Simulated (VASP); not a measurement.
# The (0 0 1) face of CuRhO2: relaxation and electronic structure, part 2 of 4

How does the (0 0 1) face of CuRhO2 behave as a surface? The start is a cell from a database of measured crystal structures.

VASP 6.6.1, plane waves and PAW; the level of theory is named at each step.

So far. Step 2 (The bulk reference): Energy at zero smearing: -25.41675 eV.

The database entry behind the starting cell differs from later determinations by our own check (c about 0.4 % long), so it need not match the best structure at ambient conditions.

## 3. Surface relaxation

This step: PBEsol, no spin polarisation; plane waves and PAW (O, Rh, Cu) (VASP 6.6.1).

System of this step: CuRhO2. The cell holds 8 atoms: 4 O, 2 Rh and 2 Cu. Its edges and angles: a = 3.075 Å, b = 3.075 Å, c = 24.538 Å, α = 90.0°, β = 90.0°, γ = 120.0°. It derives from CuRhO2. The (0 0 1) slab of CuRhO2, cut from the database cell. Vacuum lies along c.

The free atoms relax, while those held by selective dynamics keep their cut positions.

INCAR

```
SYSTEM = CuRhO2
PREC = Normal
ENCUT = 400
EDIFF = 1E-05
NELM = 120
ISMEAR = 0
SIGMA = 0.05
LREAL = .FALSE.
ALGO = Fast
GGA = PS
NBANDS = 40
LORBIT = 11
LWAVE = .FALSE.
LCHARG = .FALSE.
KPAR = 2
IBRION = 2
NSW = 40
ISIF = 2
EDIFFG = -0.03
POTIM = 0.4
MAXMIX = 40
IDIPOL = 3
LDIPOL = .TRUE.
DIPOL = 0.5 0.5 0.49
```

POSCAR

```
CuRhO2
1.0
    3.0750008155      0.0000000000      0.0000000000
   -1.5375004078      2.6630288230      0.0000000000
    0.0000000000      0.0000000000     24.5380238900
O Rh Cu
4 2 2
Selective dynamics
Direct
    0.0000000000      0.0000000000      0.3056480800  F F F
    0.6666666700      0.3333333300      0.3835287600  F F F
    0.6666666700      0.3333333300      0.5388237500  T T T
    0.3333333300      0.6666666700      0.6167044200  T T T
    0.3333333300      0.6666666700      0.3445884200  F F F
    0.0000000000      0.0000000000      0.5777640800  T T T
    0.6666666700      0.3333333300      0.4611762500  F F F
    0.3333333300      0.6666666700      0.6943519200  T T T
```

KPOINTS

```
Automatic mesh
0
Gamma
10 10 1
0 0 0
```

PAW data sets: O, Rh and Cu (PBE family, release 64).

The run is started by

```
$ mpirun -np 2 vasp_std
```

Log:

```text
[banner, memory and clock lines left out]
running    2 mpi-ranks, on    1 nodes
 distrk:  each k-point on    1 cores,    2 groups
 distr:  one band on    1 cores,    1 groups

 POSCAR found type information on POSCAR O RhCu
 POSCAR found :  3 types and       8 ions
 [... a notice as in an earlier step ...]

 LDA part: xc-table for (Slater+PW92), standard interpolation
 POSCAR, INCAR and KPOINTS ok, starting setup
 FFT: planning ... GRIDC
 FFT: planning ... GRID_SOFT
 FFT: planning ... GRID
 WAVECAR not read
 entering main loop
       N       E                     dE             d eps       ncg     rms          rms(c)
DAV:   1     0.645338500046E+03    0.64534E+03   -0.24456E+04  1120   0.135E+03
DAV:   2     0.592511462657E+02   -0.58609E+03   -0.52903E+03  1256   0.369E+02
DAV:   3    -0.512541850063E+02   -0.11051E+03   -0.10432E+03  1736   0.179E+02
DAV:   4    -0.579428957989E+02   -0.66887E+01   -0.65078E+01  1560   0.493E+01
DAV:   5    -0.581198189913E+02   -0.17692E+00   -0.17627E+00  1464   0.762E+00    0.419E+01
RMM:   6    -0.636071868622E+02   -0.54874E+01   -0.81436E+01  1290   0.846E+01    0.391E+01
RMM:   7    -0.157074509006E+03   -0.93467E+02   -0.70252E+01  1534   0.475E+01    0.911E+01
RMM:   8    -0.117117421525E+03    0.39957E+02   -0.15944E+01  1413   0.274E+01    0.695E+01
RMM:   9    -0.893134544500E+02    0.27804E+02   -0.64138E+00  1342   0.159E+01    0.780E+01
RMM:  10    -0.820214521237E+02    0.72920E+01   -0.24410E+01  1489   0.200E+01    0.443E+01
RMM:  11    -0.568823666673E+02    0.25139E+02   -0.74467E+00  1429   0.166E+01    0.325E+01
RMM:  12    -0.510817451708E+02    0.58006E+01   -0.10221E+01  1456   0.227E+01    0.245E+01
RMM:  13    -0.508211902854E+02    0.26055E+00   -0.12993E+00  1305   0.833E+00    0.167E+01
RMM:  14    -0.502003660560E+02    0.62082E+00   -0.35072E-01  1403   0.285E+00    0.133E+01
RMM:  15    -0.501361000850E+02    0.64266E-01   -0.63629E-02  1519   0.105E+00    0.127E+01
RMM:  16    -0.515656237037E+02   -0.14295E+01   -0.35168E-01  1512   0.391E+00    0.151E+01
RMM:  17    -0.508387905454E+02    0.72683E+00   -0.56976E-02  1308   0.200E+00    0.135E+01
RMM:  18    -0.510462086439E+02   -0.20742E+00   -0.24974E-01  1516   0.284E+00    0.110E+01
RMM:  19    -0.496821367952E+02    0.13641E+01   -0.30906E-01  1564   0.341E+00    0.597E+00
RMM:  20    -0.496326345254E+02    0.49502E-01   -0.46041E-02  1288   0.162E+00    0.606E+00
RMM:  21    -0.495747245603E+02    0.57910E-01   -0.13050E-02  1392   0.541E-01    0.574E+00
RMM:  22    -0.494931885734E+02    0.81536E-01   -0.97303E-03  1431   0.525E-01    0.513E+00
RMM:  23    -0.492877423918E+02    0.20545E+00   -0.72425E-02  1634   0.170E+00    0.348E+00
RMM:  24    -0.492840246710E+02    0.37177E-02   -0.36008E-03  1396   0.383E-01    0.341E+00
RMM:  25    -0.492263234611E+02    0.57701E-01   -0.47309E-02  1648   0.136E+00    0.274E+00
RMM:  26    -0.491759700383E+02    0.50353E-01   -0.70657E-02  1776   0.173E+00    0.158E+00
RMM:  27    -0.491741998212E+02    0.17702E-02   -0.24308E-03  1459   0.302E-01    0.164E+00
RMM:  28    -0.491792136431E+02   -0.50138E-02   -0.11881E-03  1410   0.179E-01    0.175E+00
RMM:  29    -0.491462287548E+02    0.32985E-01   -0.58356E-03  1576   0.436E-01    0.125E+00
RMM:  30    -0.491331731294E+02    0.13056E-01   -0.16217E-03  1465   0.171E-01    0.107E+00
RMM:  31    -0.491321772957E+02    0.99583E-03   -0.32180E-04  1182   0.122E-01    0.107E+00
RMM:  32    -0.491274074191E+02    0.47699E-02   -0.41160E-04  1333   0.986E-02    0.949E-01
RMM:  33    -0.491062414799E+02    0.21166E-01   -0.87122E-03  1909   0.363E-01    0.551E-01
RMM:  34    -0.491036204652E+02    0.26210E-02   -0.62116E-04  1395   0.129E-01    0.304E-01
RMM:  35    -0.491025813542E+02    0.10391E-02   -0.31833E-04  1279   0.114E-01    0.241E-01
RMM:  36    -0.491014156343E+02    0.11657E-02   -0.24837E-03  1710   0.291E-01    0.139E-01
RMM:  37    -0.491014920734E+02   -0.76439E-04   -0.17666E-04  1203   0.102E-01    0.128E-01
RMM:  38    -0.491014019291E+02    0.90144E-04   -0.34481E-05   800   0.407E-02    0.633E-02
RMM:  39    -0.491014350066E+02   -0.33078E-04   -0.32875E-05   756   0.396E-02    0.588E-02
RMM:  40    -0.491014875504E+02   -0.52544E-04   -0.27531E-05   744   0.359E-02    0.689E-02
RMM:  41    -0.491014558383E+02    0.31712E-04   -0.43858E-05   819   0.539E-02    0.434E-02
RMM:  42    -0.491014593225E+02   -0.34842E-05   -0.29980E-05   767   0.338E-02
   1 F= -.49101459E+02 E0= -.49095656E+02  d E =-.491015E+02
 curvature:   0.00 expect dE= 0.000E+00 dE for cont linesearch  0.000E+00
 trial: gam= 0.00000 g(F)=  0.763E-01 g(S)=  0.000E+00 ort = 0.000E+00 (trialstep = 0.100E+01)
 search vector abs. value=  0.763E-01
 bond charge predicted
       N       E                     dE             d eps       ncg     rms          rms(c)
RMM:   2    -0.502713000508E+02   -0.11633E+01   -0.96387E-01  1372   0.699E+00    0.688E+00
RMM:   3    -0.496398805745E+02    0.63142E+00   -0.28048E-01  1354   0.302E+00    0.562E+00
RMM:   4    -0.496774600689E+02   -0.37579E-01   -0.89202E-02  1342   0.242E+00    0.468E+00
RMM:   5    -0.494278379026E+02    0.24962E+00   -0.24580E-01  1399   0.354E+00    0.304E+00
RMM:   6    -0.492048469848E+02    0.22299E+00   -0.36335E-02  1409   0.102E+00    0.170E+00
RMM:   7    -0.491745157318E+02    0.30331E-01   -0.11751E-02  1397   0.529E-01    0.128E+00
RMM:   8    -0.491803607175E+02   -0.58450E-02   -0.95455E-03  1370   0.687E-01    0.177E+00
RMM:   9    -0.491664958618E+02    0.13865E-01   -0.21949E-03  1378   0.279E-01    0.128E+00
RMM:  10    -0.491555965151E+02    0.10899E-01   -0.29085E-03  1446   0.328E-01    0.873E-01
RMM:  11    -0.491494421190E+02    0.61544E-02   -0.76268E-04  1347   0.138E-01    0.627E-01
RMM:  12    -0.491478434623E+02    0.15987E-02   -0.13284E-03  1475   0.185E-01    0.565E-01
RMM:  13    -0.491478160122E+02    0.27450E-04   -0.32945E-04  1299   0.119E-01    0.568E-01
RMM:  14    -0.491461278167E+02    0.16882E-02   -0.26075E-04  1284   0.916E-02    0.239E-01
RMM:  15    -0.491462422763E+02   -0.11446E-03   -0.29209E-04  1316   0.118E-01    0.153E-01
RMM:  16    -0.491459317567E+02    0.31052E-03   -0.13710E-04  1144   0.892E-02    0.138E-01
RMM:  17    -0.491456707918E+02    0.26096E-03   -0.25608E-04  1316   0.103E-01    0.125E-01
RMM:  18    -0.491457389650E+02   -0.68173E-04   -0.45142E-05   883   0.515E-02    0.182E-01
RMM:  19    -0.491455871316E+02    0.15183E-03   -0.33868E-05   794   0.352E-02    0.117E-01
RMM:  20    -0.491454993924E+02    0.87739E-04   -0.11530E-04  1082   0.688E-02    0.482E-02
RMM:  21    -0.491455185663E+02   -0.19174E-04   -0.16097E-05   685   0.322E-02    0.486E-02
RMM:  22    -0.491455061322E+02    0.12434E-04   -0.64260E-06   666   0.219E-02    0.250E-02
RMM:  23    -0.491455034852E+02    0.26470E-05   -0.32235E-06   647   0.130E-02
   2 F= -.49145503E+02 E0= -.49140273E+02  d E =-.440442E-01
[...]
3 F= -.49146344E+02 E0= -.49141150E+02  d E =-.448848E-01
[...]
4 F= -.49152668E+02 E0= -.49147666E+02  d E =-.632355E-02
[...]
5 F= -.49152672E+02 E0= -.49147687E+02  d E =-.632785E-02
[...]
6 F= -.49153901E+02 E0= -.49148852E+02  d E =-.122921E-02
[...]
7 F= -.49154109E+02 E0= -.49149008E+02  d E =-.143722E-02
[...]
8 F= -.49154121E+02 E0= -.49149010E+02  d E =-.144940E-02
 curvature:  -0.98 expect dE=-0.951E-04 dE for cont linesearch -0.907E-08
 trial: gam= 0.04208 g(F)=  0.971E-04 g(S)=  0.000E+00 ort = 0.434E-05 (trialstep = 0.115E+01)
 search vector abs. value=  0.101E-03
 bond charge predicted
       N       E                     dE             d eps       ncg     rms          rms(c)
DAV:   1    -0.491541673370E+02   -0.48661E-04   -0.27907E-02  1184   0.845E-01    0.229E-02
RMM:   2    -0.491542074842E+02   -0.40147E-04   -0.42201E-04  1154   0.159E-01    0.205E-02
RMM:   3    -0.491542127264E+02   -0.52422E-05   -0.72979E-05   836   0.577E-02
   9 F= -.49154213E+02 E0= -.49149100E+02  d E =-.913177E-04
 trial-energy change:   -0.000091  1 .order   -0.000091   -0.000112   -0.000071
 step:   3.1516(harm=  3.1516)  dis= 0.00000  next Energy=   -49.154275 (dE=-0.153E-03)
 reached required accuracy - stopping structural energy minimisation
```

Wall time 4.9 min (2 MPI ranks of AMD EPYC 7R43, shared host); peak memory 0.39 GiB.

Parts of OUTCAR (step 3):

```text
  LATTYP: Found a hexagonal cell.
 ALAT       =     3.0750008155
 C/A-ratio  =     7.9798430512

 Subroutine GETGRP returns: Found  6 space group operations
 (whereof  6 operations were pure point group operations)

The static configuration has the point symmetry C_3v.

 Found     14 irreducible k-points:

   k-points           NKPTS =     14   k-points in BZ     NKDIM =     14   number of bands    NBANDS=     40

   dimension x,y,z NGX =    16 NGY =   16 NGZ =  120
   dimension x,y,z NGXF=    32 NGYF=   32 NGZF=  240

   ENCUT  =  400.0 eV  29.40 Ry    5.42 a.u.   5.01  5.01 40.02*2*pi/ulx,y,z

   NELECT =      64.0000    total number of electrons

 dipolmoment           0.000000      0.000000     -0.100124 electrons x Angstroem

 E-fermi :  -0.4167

 k-point     1 :       0.0000    0.0000    0.0000
  band No.  band energies     occupation
    ...
     28      -2.0752      2.00000
     29      -1.7959      2.00000
     30      -1.7959      2.00000
     31      -1.7558      2.00000
     32      -0.5344      1.99913
     33      -0.1799      0.00000
     34       1.6751      0.00000
     35       2.0655      0.00000
     36       2.0657      0.00000
     37       2.9154      0.00000
    ...

 k-point     2 :       0.1000   -0.0000    0.0000
  band No.  band energies     occupation
    ...
     28      -1.8031      2.00000
     29      -1.7120      2.00000
     30      -1.6455      2.00000
     31      -1.6086      2.00000
     32      -0.4888      1.95874
     33      -0.1865      0.00000
     34       1.5408      0.00000
     35       1.9674      0.00000
     36       1.9965      0.00000
     37       2.6281      0.00000
    ...

  Total       -5.4798699     -5.4798699     -5.1216820      0.0000000     -0.0000000     -0.0000000
  in kB      -43.6938328    -43.6938328    -40.8378161      0.0000000     -0.0000000     -0.0000000
  external PRESSURE =     -42.7418273 kB  Pullay stress =       0.0000000 kB

  energy-cutoff  :      400.00
  volume of cell :      200.94
      direct lattice vectors                 reciprocal lattice vectors
     3.075000816  0.000000000  0.000000000     0.325203166  0.187756135  0.000000000
    -1.537500408  2.663028823  0.000000000     0.000000000  0.375512271  0.000000000
     0.000000000  0.000000000 24.538023890     0.000000000  0.000000000  0.040753078

 POSITION                                       TOTAL-FORCE (eV/Angst)
 -----------------------------------------------------------------------------------
      0.00000      0.00000      7.50000        -0.000000      0.000000      1.021468
      1.53750      0.88768      9.41104         0.000000      0.000000      1.375455
      1.53750      0.88768     13.14772        -0.000000      0.000000     -0.000864
     -0.00000      1.77535     15.14834        -0.000000      0.000000     -0.012119
     -0.00000      1.77535      8.45552         0.000000      0.000000     -1.561864
      0.00000      0.00000     14.15868         0.000000      0.000000     -0.022988
      1.53750      0.88768     11.31635         0.000000      0.000000     -0.770830
     -0.00000      1.77535     17.04800        -0.000000     -0.000000     -0.028258
 -----------------------------------------------------------------------------------
    total drift:                                0.000026      0.000085      0.046537

  FREE ENERGIE OF THE ION-ELECTRON SYSTEM (eV)
  ---------------------------------------------------
  free  energy   TOTEN  =       -49.1542127264 eV

  energy  without entropy=      -49.1439865312  energy(sigma->0) =      -49.14909963

 reached required accuracy - stopping structural energy minimisation

 vacuum level on the upper side and lower side of the slab         4.246         6.450

 total charge
# of ion       s       p       d       tot
------------------------------------------
    1        1.601   3.328   0.000   4.928
    2        1.576   3.441   0.000   5.017
    3        1.574   3.430   0.000   5.005
    4        1.582   3.407   0.000   4.989
    5        0.430   0.713   7.317   8.460
    6        0.408   0.656   7.381   8.446
    7        0.427   0.294   9.200   9.921
    8        0.362   0.173   9.241   9.776
--------------------------------------------------
tot          7.960  15.442  33.140  56.542

[... 7 further parts left out ...]
```

CONTCAR:

```
CuRhO2
   1.00000000000000
     3.0750008155000002    0.0000000000000000    0.0000000000000000
    -1.5375004078000001    2.6630288229999999    0.0000000000000000
     0.0000000000000000    0.0000000000000000   24.5380238900000016
  O               Rh              Cu
     4     2     2
Selective dynamics
Direct
     0.0000000000000000    0.0000000000000000    0.3056480799999974   F   F   F
     0.6666666699999979    0.3333333300000021    0.3835287599999972   F   F   F
     0.6666666699999979    0.3333333300000021    0.5358099505277992   T   T   T
     0.3333333300000021    0.6666666699999979    0.6173415012024942   T   T   T
     0.3333333300000021    0.6666666699999979    0.3445884200000009   F   F   F
     0.0000000000000000    0.0000000000000000    0.5770098692576884   T   T   T
     0.6666666699999979    0.3333333300000021    0.4611762500000012   F   F   F
     0.3333333300000021    0.6666666699999979    0.6947583306777289   T   T   T
```

The run keeps the 6 symmetry operations of its start, so it cannot find a distortion of lower symmetry.

The steps of the relaxation:

| step | energy less that of the first step (eV) | largest force (eV/Å) |
| --- | --- | --- |
| 1 | 0.0000 | 1.3334 |
| 2 | -0.0440 | 0.4381 |
| 3 | -0.0449 | 0.5312 |
| 4 | -0.0512 | 0.1785 |
| 5 | -0.0512 | 0.1856 |
| 6 | -0.0524 | 0.0788 |
| 7 | -0.0526 | 0.0368 |
| 8 | -0.0527 | 0.0410 |
| 9 | -0.0528 | 0.0283 |

The atoms that moved most (Å):

| atom | dx | dy | dz | length |
| --- | --- | --- | --- | --- |
| O3 | 0.000 | 0.000 | -0.074 | 0.074 |
| Rh6 | 0.000 | 0.000 | -0.019 | 0.019 |
| O4 | 0.000 | 0.000 | 0.016 | 0.016 |
| Cu8 | 0.000 | 0.000 | 0.010 | 0.010 |

The relaxed structure:

```cif
data_structure
_symmetry_space_group_name_H-M 'P 1'
_symmetry_Int_Tables_number 1
_cell_length_a 3.0750
_cell_length_b 3.0750
_cell_length_c 24.5380
_cell_angle_alpha 90.000
_cell_angle_beta 90.000
_cell_angle_gamma 120.000
_cell_volume 200.94
loop_
_atom_site_label
_atom_site_type_symbol
_atom_site_fract_x
_atom_site_fract_y
_atom_site_fract_z
_atom_site_occupancy
O1 O 0.00000 0.00000 0.30565 1
O2 O 0.66667 0.33333 0.38353 1
O3 O 0.66667 0.33333 0.53581 1
O4 O 0.33333 0.66667 0.61734 1
Rh5 Rh 0.33333 0.66667 0.34459 1
Rh6 Rh 0.00000 0.00000 0.57701 1
Cu7 Cu 0.66667 0.33333 0.46118 1
Cu8 Cu 0.33333 0.66667 0.69476 1
```

This step gave:

| Item | Value |
| --- | --- |
| electronic cycles | 99 |
| electrons | 64 |
| free energy (TOTEN) | -49.15 eV |
| energy at zero smearing | -49.15 eV |
| Fermi energy | -0.4167 eV |
| labelled metallic, from the levels on this mesh | yes |
| dipole moment | 0, 0, -0.1001 e·Å |

The run ended after 9 ionic steps, 0.053 eV below its first step, once the forces on the free atoms met EDIFFG = -0.03.

Only the dipole across the slab is computed (IDIPOL = 3); zeros along the plane are no results.

VASP counts the dipole in electrons times Å, so a positive number points the physical dipole along −c.

(Continued in part 3 of 4.)

[Lines on the potential files, build, host, timing and source positions are cut from VASP's logs without a mark.]

[Logs are printed without paths, hosts, clocks, repeated set-up lines and the standing remarks that a program may print on its own settings, such as how far it seeks lower states.]

[Hosts, paths, dates, database ids (printed as entryN), source tags and the programs' standing remarks are cut or masked in the printed files.]

[In band tables of VASP the shares of atoms and orbitals are scaled to a sum of 1 inside the atoms' spheres.]

[Runs that stopped without an error message from VASP are left out.]
